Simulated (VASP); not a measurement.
# Te2Au (C2/m) in VASP: a series of runs

The runs below take Te2Au through single point, with PBEsol.

Everything below comes from runs of VASP 6.6.1. Logs are shortened: lines on timing, memory, paths and dates and some standing lists are left out, and cuts for length are marked.

### 1 The cell of the first run

The structure is monoclinic, space group C2/m (No. 12). The conventional cell has a = 7.195 Å, b = 4.415 Å, c = 5.070 Å, α = 90.00°, β = 90.04°, γ = 90.00°. Within 3.5 Å of Te (site symmetry m) lie 3 Au at 2.67 to 2.98 Å and 3 Te at 3.20 to 3.47 Å. Within 3.5 Å of Au (site symmetry 2/m) lie 6 Te at 2.67 to 2.98 Å.

### 2 Single point, PBEsol

Input file INCAR:

```
SYSTEM = Te2Au
PREC = Accurate ; ENCUT = 500
EDIFF = 1E-6 ; ISMEAR = -1
SIGMA = 0.15 ; LREAL = .FALSE.
LASPH = .TRUE. ; NELM = 120
ALGO = Normal ; ISIF = 2
LWAVE = .FALSE. ; LCHARG = .FALSE.
GGA = PS ; NBANDS = 18
GGA_COMPAT = .FALSE.
```

Input file KPOINTS:

```
regular mesh
0
G
  3 3 2
  0 0 0
```

Input file POSCAR:

```
Te2Au
1.0
    3.5973500000     -2.2073000000      0.0000000000
    3.5973500000      2.2073000000      0.0000000000
   -0.0033600000      0.0000000000      5.0703000000
Te Au
2 1
Direct
    0.6893500000      0.6893500000      0.2883300000
    0.3106500000      0.3106500000      0.7116700000
    0.0000000000      0.0000000000      0.0000000000
```

Potentials or basis: VASP PAW PBE potentials, release 64 (Te, Au).

The run is started by

```console
cat potpaw_PBE.64/Te/POTCAR potpaw_PBE.64/Au/POTCAR > POTCAR
mpirun -np 1 vasp_std > vasp.out
```

OUTCAR:

```text
SYSTEM = Te2Au
   PREC = Accurate
   ENCUT = 500
   EDIFF = 1E-6
   ISMEAR = -1
   LREAL = .FALSE.
   LASPH = .TRUE.
   NELM = 120
   ISIF = 2
   GGA = PS

 ion  position               nearest neighbor table
   1  0.689  0.689  0.288-   3 2.67   3 2.98   3 2.98   2 3.20   2 3.20   2 3.47
   2  0.311  0.311  0.712-   3 2.67   3 2.98   3 2.98   1 3.20   1 3.20   1 3.47
   3  0.000  0.000  0.000-   1 2.67   2 2.67   1 2.98   1 2.98   2 2.98   2 2.98

  LATTYP: Found a base centered monoclinic cell.
 ALAT       =     7.1947000000
 B/A-ratio  =     0.6135905597
 C/A-ratio  =     0.7047272455
 COS(beta)  =    -0.0006626825

  Lattice vectors:

 A1 = (   3.5973500000,  -2.2073000000,   0.0000000000)
 A2 = (   3.5973500000,   2.2073000000,   0.0000000000)
 A3 = (  -0.0033600000,   0.0000000000,   5.0703000000)

Analysis of symmetry for initial positions (statically):
=====================================================================
 Subroutine PRICEL returns:
 Original cell was already a primitive cell.

 Routine SETGRP: Setting up the symmetry group for a
 base centered monoclinic supercell.

 Subroutine GETGRP returns: Found  4 space group operations
 (whereof  4 operations were pure point group operations)
 out of a pool of  4 trial point group operations.

The static configuration has the point symmetry C_2h.

Analysis of symmetry for dynamics (positions and initial velocities):
=====================================================================
 Subroutine PRICEL returns:
 Original cell was already a primitive cell.

 Routine SETGRP: Setting up the symmetry group for a
 base centered monoclinic supercell.

 Subroutine GETGRP returns: Found  4 space group operations
 (whereof  4 operations were pure point group operations)
 out of a pool of  4 trial point group operations.

The dynamic configuration has the point symmetry C_2h.

 Subroutine INISYM returns: Found  4 space group operations
 (whereof  4 operations are pure point group operations),
 and found     1 'primitive' translations

----------------------------------------------------------------------------------------

                                     Primitive cell

  volume of cell :      80.5207

  direct lattice vectors                    reciprocal lattice vectors
     3.597350000 -2.207300000  0.000000000     0.138991202 -0.226521089  0.000092107
     3.597350000  2.207300000  0.000000000     0.138991202  0.226521089  0.000092107
    -0.003360000  0.000000000  5.070300000     0.000000000  0.000000000  0.197226989

  length of vectors
     4.220556872  4.220556872  5.070301113     0.265763742  0.265763742  0.197226989

  position of ions in fractional coordinates (direct lattice)
     0.689350000  0.689350000  0.288330000
     0.310650000  0.310650000  0.711670000
     0.000000000  0.000000000  0.000000000

  ion indices of the primitive-cell ions
   primitive index   ion index
                 1           1
                 2           2
                 3           3

----------------------------------------------------------------------------------------

 KPOINTS: regular mesh

Automatic generation of k-mesh.
 Grid dimensions read from file:
 generate k-points for:    3    3    2

 Generating k-lattice:

  Cartesian coordinates                     Fractional coordinates (reciprocal lattice)
     0.046330401 -0.075507030  0.000030702     0.333333333 -0.000000000  0.000000000
     0.046330401  0.075507030  0.000030702    -0.000000000  0.333333333  0.000000000
     0.000000000  0.000000000  0.098613494     0.000000000  0.000000000  0.500000000

  Length of vectors
     0.088587914  0.088587914  0.098613494

  Shift w.r.t. Gamma in fractional coordinates (k-lattice)
     0.000000000  0.000000000  0.000000000

 Subroutine IBZKPT returns following result:
 ===========================================

 Found      8 irreducible k-points:

 Following reciprocal coordinates:
            Coordinates               Weight
  0.000000  0.000000  0.000000      1.000000
  0.333333 -0.000000  0.000000      4.000000
  0.333333  0.333333  0.000000      2.000000
 -0.333333  0.333333  0.000000      2.000000
  0.000000  0.000000  0.500000      1.000000
  0.333333 -0.000000  0.500000      4.000000
  0.333333  0.333333  0.500000      2.000000
 -0.333333  0.333333  0.500000      2.000000
   k-points           NKPTS =      8   k-points in BZ     NKDIM =      8   number of bands    NBANDS=     18
   number of dos      NEDOS =    301   number of ions     NIONS =      3
   total plane-waves  NPLWV =  40960
   dimension x,y,z NGX =    32 NGY =   32 NGZ =   40
   dimension x,y,z NGXF=    64 NGYF=   64 NGZF=   80
   ions per type =               2   1
   NGX,Y,Z   is equivalent  to a cutoff of  12.60, 12.60, 13.12 a.u.
   NGXF,Y,Z  is equivalent  to a cutoff of  25.21, 25.21, 26.23 a.u.
 SYSTEM =  Te2Au
   PREC   = accura    normal or accurate (medium, high low for compatibility)
   ISTART =      0    job   : 0-new  1-cont  2-samecut
   ICHARG =      2    charge: 1-file 2-atom 10-const
   ISPIN  =      1    spin polarized calculation?
   LNONCOLLINEAR =      F non collinear calculations
   LSORBIT =      F    spin-orbit coupling
   LASPH  =      T    aspherical Exc in radial PAW
   ENCUT  =  500.0 eV  36.75 Ry    6.06 a.u.   7.70  7.70  9.24*2*pi/ulx,y,z
   NELM   =    120;   NELMIN=  2; NELMDL= -5     # of ELM steps
   EDIFF  = 0.1E-05   stopping-criterion for ELM
   LREAL  =      F    real-space projection
   EDIFFG = 0.1E-04   stopping-criterion for IOM
   NSW    =      0    number of steps for IOM
   IBRION =     -1    ionic relax: 0-MD 1-quasi-New 2-CG
   NFREE  =      0    steps in history (QN), initial steepest desc. (CG)
   ISIF   =      2    stress and relaxation
   ISYM   =      2    0-nonsym 1-usesym 2-fastsym
   POTIM  = 0.5000    time-step for ionic-motion
   TEBEG  =    0.0;   TEEND  =   0.0 temperature during run
   PSTRESS=    0.0 pullay stress
   NELECT =      23.0000    total number of electrons
   NUPDOWN=      -1.0000    fix difference up-down
   EMIN   =  10.00;   EMAX   =-10.00  energy-range for DOS
   EFERMI =   0.00;   METHOD = LEGACY
   ISMEAR =    -1;   SIGMA  =   0.15  broadening in eV -4-tet -1-fermi 0-gaus
   EFERMI_NEDOS =   21; number of points for ismear=-14 and -15
   IALGO  =     38    algorithm
   IMIX   =      4    mixing-type and parameters
     AMIX     =   0.40;   BMIX     =  1.00
     AMIX_MAG =   1.60;   BMIX_MAG =  1.00
  volume/ion in A,a.u.               =      26.84       181.13
  Fermi-wavevector in a.u.,A,eV,Ry     =   1.078156  2.037419 15.815684  1.162420
  Thomas-Fermi vector in A             =   2.214087
   LORBIT       =      0    0 simple, 1 ext, 2 COOP (PROOUT), +10 PAW based schemes
   GGA     = PS    functional components
   LHFCALC =     F    Hartree Fock is set to
   AEXX    =    0.0000 exact exchange contribution
   IVDW    =     0    specifies the selected vdW correction
   LEPSILON=     F    determine dielectric tensor
   LRPA    =     F    only Hartree local field effects (RPA)
 non-spin polarized calculation
  energy-cutoff  :      500.00
  volume of cell :       80.52
 maximum number of plane-waves:      2058
   NGX = 15   NGY = 15   NGZ = 19

 number of electron      23.0000000 magnetization

 Free energy of the ion-electron system (eV)
  ---------------------------------------------------
  ext. energy  EPLUGINS =         0.00000000
  ---------------------------------------------------
  free energy    TOTEN  =       -11.27831848 eV

  energy without entropy =      -11.16687066  energy(sigma->0) =      -11.22259457

 E-fermi :   7.0447     XC(G=0): -10.2838

 val. band max:        6.7799563590   @ k =   0.3333   0.3333   0.5000
 cond. band min:       7.1689412566   @ k =   0.0000   0.0000   0.0000
 fundamental gap:      0.3889848975
 Fermi energy:         7.0447470262

 k-point     1 :       0.0000    0.0000    0.0000
  band No.  band energies     occupation
      1      -6.1840      2.00000
      2      -2.8621      2.00000
      3       0.8990      2.00000
      4       1.4998      2.00000
      5       1.5904      2.00000
      6       2.7335      2.00000
      7       2.7757      2.00000
      8       3.6716      2.00000
      9       6.1606      1.99451
     10       6.2096      1.99239
     11       7.1689      0.60815
     12       7.2043      0.51324
     13       8.0082      0.00324
     14       9.8016      0.00000
     15      10.1062      0.00000
     16      11.8872      0.00000
     17      14.1093      0.00000
     18      15.6660      0.00000

 k-point     2 :       0.3333   -0.0000    0.0000
  band No.  band energies     occupation
      1      -5.3166      2.00000
      2      -3.6256      2.00000
      3       1.5864      2.00000
      4       1.7602      2.00000
      5       1.9419      2.00000
      6       2.6373      2.00000
      7       2.8279      2.00000
      8       3.1888      2.00000
      9       4.2439      2.00000
     10       4.4969      2.00000
     11       4.8279      2.00000
     12       7.2107      0.49701
     13       8.7263      0.00003
     14      10.9359      0.00000
     15      11.7902      0.00000
     16      13.0179      0.00000
     17      13.3510      0.00000
     18      13.9563      0.00000

 k-point     3 :       0.3333    0.3333    0.0000
  band No.  band energies     occupation
      1      -5.3094      2.00000
      2      -3.3912      2.00000
      3       1.2873      2.00000
      4       2.1130      2.00000
      5       2.1438      2.00000
      6       2.4420      2.00000
      7       2.5280      2.00000
      8       3.1229      2.00000
      9       4.0004      2.00000
     10       4.0953      2.00000
     11       5.2072      1.99999
     12       8.0735      0.00210
     13       8.5514      0.00009
     14      10.3149      0.00000
     15      11.3193      0.00000
     16      12.3988      0.00000
     17      12.5557      0.00000
     18      14.1828      0.00000

 k-point     4 :      -0.3333    0.3333    0.0000
  band No.  band energies     occupation
      1      -4.4079      2.00000
      2      -4.1518      2.00000
      3       0.8603      2.00000
      4       1.5799      2.00000
      5       2.0201      2.00000
      6       2.5061      2.00000
      7       2.5089      2.00000
      8       2.9095      2.00000
      9       4.8935      2.00000
     10       5.7567      1.99963
     11       5.9409      1.99873
     12       5.9426      1.99871
     13       6.1311      1.99548
     14       8.8918      0.00001
     15      12.8842      0.00000
     16      13.7692      0.00000
     17      14.0766      0.00000
     18      15.5151      0.00000

 k-point     5 :       0.0000    0.0000    0.5000
  band No.  band energies     occupation
      1      -5.2057      2.00000
      2      -4.7248      2.00000
      3       1.4515      2.00000
      4       1.7856      2.00000
      5       2.3716      2.00000
      6       2.6854      2.00000
      7       2.8634      2.00000
      8       4.8568      2.00000
      9       5.0991      2.00000
     10       5.2276      1.99999
     11       5.8118      1.99946
     12       8.3041      0.00045
     13       8.3311      0.00038
     14      11.0752      0.00000
     15      11.4958      0.00000
     16      11.5278      0.00000
     17      12.1026      0.00000
     18      13.5988      0.00000

 k-point     6 :       0.3333   -0.0000    0.5000
  band No.  band energies     occupation
      1      -4.7492      2.00000
      2      -4.1924      2.00000
      3       1.0008      2.00000
      4       1.4493      2.00000
      5       1.6440      2.00000
      6       2.6201      2.00000
      7       2.9202      2.00000
      8       3.1209      2.00000
      9       4.0192      2.00000
     10       5.5591      1.99990
     11       6.3186      1.98433
     12       7.2586      0.38750
     13       7.9160      0.00599
     14       9.9189      0.00000
     15      11.4352      0.00000
     16      14.4246      0.00000
     17      14.6890      0.00000
     18      15.2629      0.00000

 k-point     7 :       0.3333    0.3333    0.5000
  band No.  band energies     occupation
      1      -4.8205      2.00000
      2      -3.9903      2.00000
      3       1.1854      2.00000
      4       1.6080      2.00000
      5       2.0016      2.00000
      6       2.5283      2.00000
      7       2.7035      2.00000
      8       3.2324      2.00000
      9       3.9446      2.00000
     10       5.4482      1.99995
     11       6.0978      1.99638
     12       6.1204      1.99579
     13       6.7800      1.70774
     14      10.5471      0.00000
     15      12.4313      0.00000
     16      14.6643      0.00000
     17      14.7770      0.00000
     18      15.0124      0.00000

 k-point     8 :      -0.3333    0.3333    0.5000
  band No.  band energies     occupation
      1      -4.3556      2.00000
      2      -4.0150      2.00000
      3       1.4439      2.00000
      4       1.5137      2.00000
      5       1.8730      2.00000
      6       2.6267      2.00000
      7       2.6608      2.00000
      8       2.9093      2.00000
      9       3.2169      2.00000
     10       3.5919      2.00000
     11       3.7718      2.00000
     12       9.0822      0.00000
     13       9.4231      0.00000
     14      11.9024      0.00000
     15      12.8386      0.00000
     16      13.5272      0.00000
     17      14.2254      0.00000
     18      15.1915      0.00000

------------------------ aborting loop because EDIFF is reached ----------------------------------------

  FORCE on cell =-STRESS in cart. coord.  units (eV):
  Direction    XX          YY          ZZ          XY          YZ          ZX
  --------------------------------------------------------------------------------------
  -------------------------------------------------------------------------------------
  Total       -0.5427597     -1.6632126     -1.2508738      0.0000000      0.0000000     -0.4341012
  in kB      -10.7996688    -33.0941043    -24.8895111      0.0000000      0.0000000     -8.6376156
  external PRESSURE =     -22.9277614 kB  Pullay stress =       0.0000000 kB

 VOLUME and BASIS-vectors are now :
 -----------------------------------------------------------------------------
  energy-cutoff  :      500.00
  volume of cell :       80.52
      direct lattice vectors                 reciprocal lattice vectors
     3.597350000 -2.207300000  0.000000000     0.138991202 -0.226521089  0.000092107
     3.597350000  2.207300000  0.000000000     0.138991202  0.226521089  0.000092107
    -0.003360000  0.000000000  5.070300000     0.000000000  0.000000000  0.197226989

 POSITION                                       TOTAL-FORCE (eV/Angst)
 -----------------------------------------------------------------------------------
      4.95870      0.00000      1.46192         0.333977      0.000000      0.079217
      2.23264      0.00000      3.60838        -0.333977      0.000000     -0.079217
      0.00000      0.00000      0.00000        -0.000000      0.000000      0.000000
 -----------------------------------------------------------------------------------
    total drift:                               -0.000000      0.000000      0.000000

  FREE ENERGIE OF THE ION-ELECTRON SYSTEM (eV)
  ---------------------------------------------------
  free  energy   TOTEN  =       -11.2783184811 eV

  energy  without entropy=      -11.1668706638  energy(sigma->0) =      -11.22259457
```

It took 13 s on 1 thread of Intel Xeon 8259CL, shared host; peak memory 0.19 GiB.

What came out:

```
Free energy            : -11.2783 eV
Pressure               : -2.3 GPa
Largest force          : 0.343 eV/Å
Band gap on the k mesh : zero (an odd number of electrons rules out a gap without spin polarisation)
```

Forces in eV/Å, atoms in the order of the input:
```
Te   0.334  0.000  0.079
Te  -0.334  0.000 -0.079
Au   0.000  0.000  0.000
```

Levels at points of the mesh, in eV from the Fermi level:
```tsv
k point	band 9	band 10	band 11	band 12	band 13	band 14
(0.00, 0.00, 0.00)	-0.88	-0.84	0.12	0.16	0.96	2.76
(0.00, 0.00, 0.50)	-1.95	-1.82	-1.23	1.26	1.29	4.03
```

Caveat: the k points lie up to 0.62 Å⁻¹ apart, too coarse for converged energies and pressures of a metal; the PAW data sets were made with another functional, which shifts forces and pressure a little; spin-orbit coupling is left out, which moves the levels of the heavy elements; an odd number of electrons without spin polarisation forces a metal; a magnetic or distorted state may lie lower.

### 3 Single point, PBEsol

Input file INCAR:

```
  ALGO = Normal
  EDIFF = 1E-6
  ENCUT = 500
  GGA = PS
  GGA_COMPAT = F
  ISIF = 2
  ISMEAR = -1
  LASPH = T
  LCHARG = T
  LELF = T
  LREAL = F
  LVHAR = T
  LWAVE = F
  NBANDS = 18
  NELM = 120
  PREC = Accurate
  SIGMA = 0.15
```

Input file KPOINTS:

```
k-points
0
Gamma
  3 3 3
```

POSCAR is that of step 2.

Potentials or basis: VASP PAW PBE potentials, release 64 (Te, Au).

The run is started by

```console
cat potpaw_PBE.64/Te/POTCAR potpaw_PBE.64/Au/POTCAR > POTCAR
mpirun -np 1 vasp_std > vasp.out
```

Run time: 15 s. Hardware: 1 thread of Intel Xeon 8259CL, shared host; peak memory 0.2 GiB.

It converged, with:

```
Free energy            : -11.2692 eV
Pressure               : -2.2 GPa
Largest force          : 0.156 eV/Å
Band gap on the k mesh : zero (an odd number of electrons rules out a gap without spin polarisation)
```

Forces in eV/Å, atoms in the order of the input:
```
Te  -0.107  0.000  0.114
Te   0.107  0.000 -0.114
Au   0.000  0.000  0.000
```

Stress tensor (GPa, compression positive):
```
-0.48  0.00 -1.65
 0.00 -4.00  0.00
-1.65  0.00 -2.12
```

Levels at points of the mesh, in eV from the Fermi level:
| k point | band 7 | band 8 | band 9 | band 10 | band 11 | band 12 | band 13 | band 14 | band 15 | band 16 |
| --- | --- | --- | --- | --- | --- | --- | --- | --- | --- | --- |
| (0.00, 0.00, 0.00) | -4.42 | -3.52 | -1.01 | -0.97 | 0.01 | 0.04 | 0.86 | 2.63 | 2.95 | 4.71 |

Caveat: the k points lie up to 0.56 Å⁻¹ apart, too coarse for converged energies and pressures of a metal; the PAW data sets were made with another functional, which shifts forces and pressure a little; spin-orbit coupling is left out, which moves the levels of the heavy elements; an odd number of electrons without spin polarisation forces a metal; a magnetic or distorted state may lie lower.

(Continued in part 2 of 2.)

The gap in the log of VASP goes by the Fermi energy; the results here count the filled bands.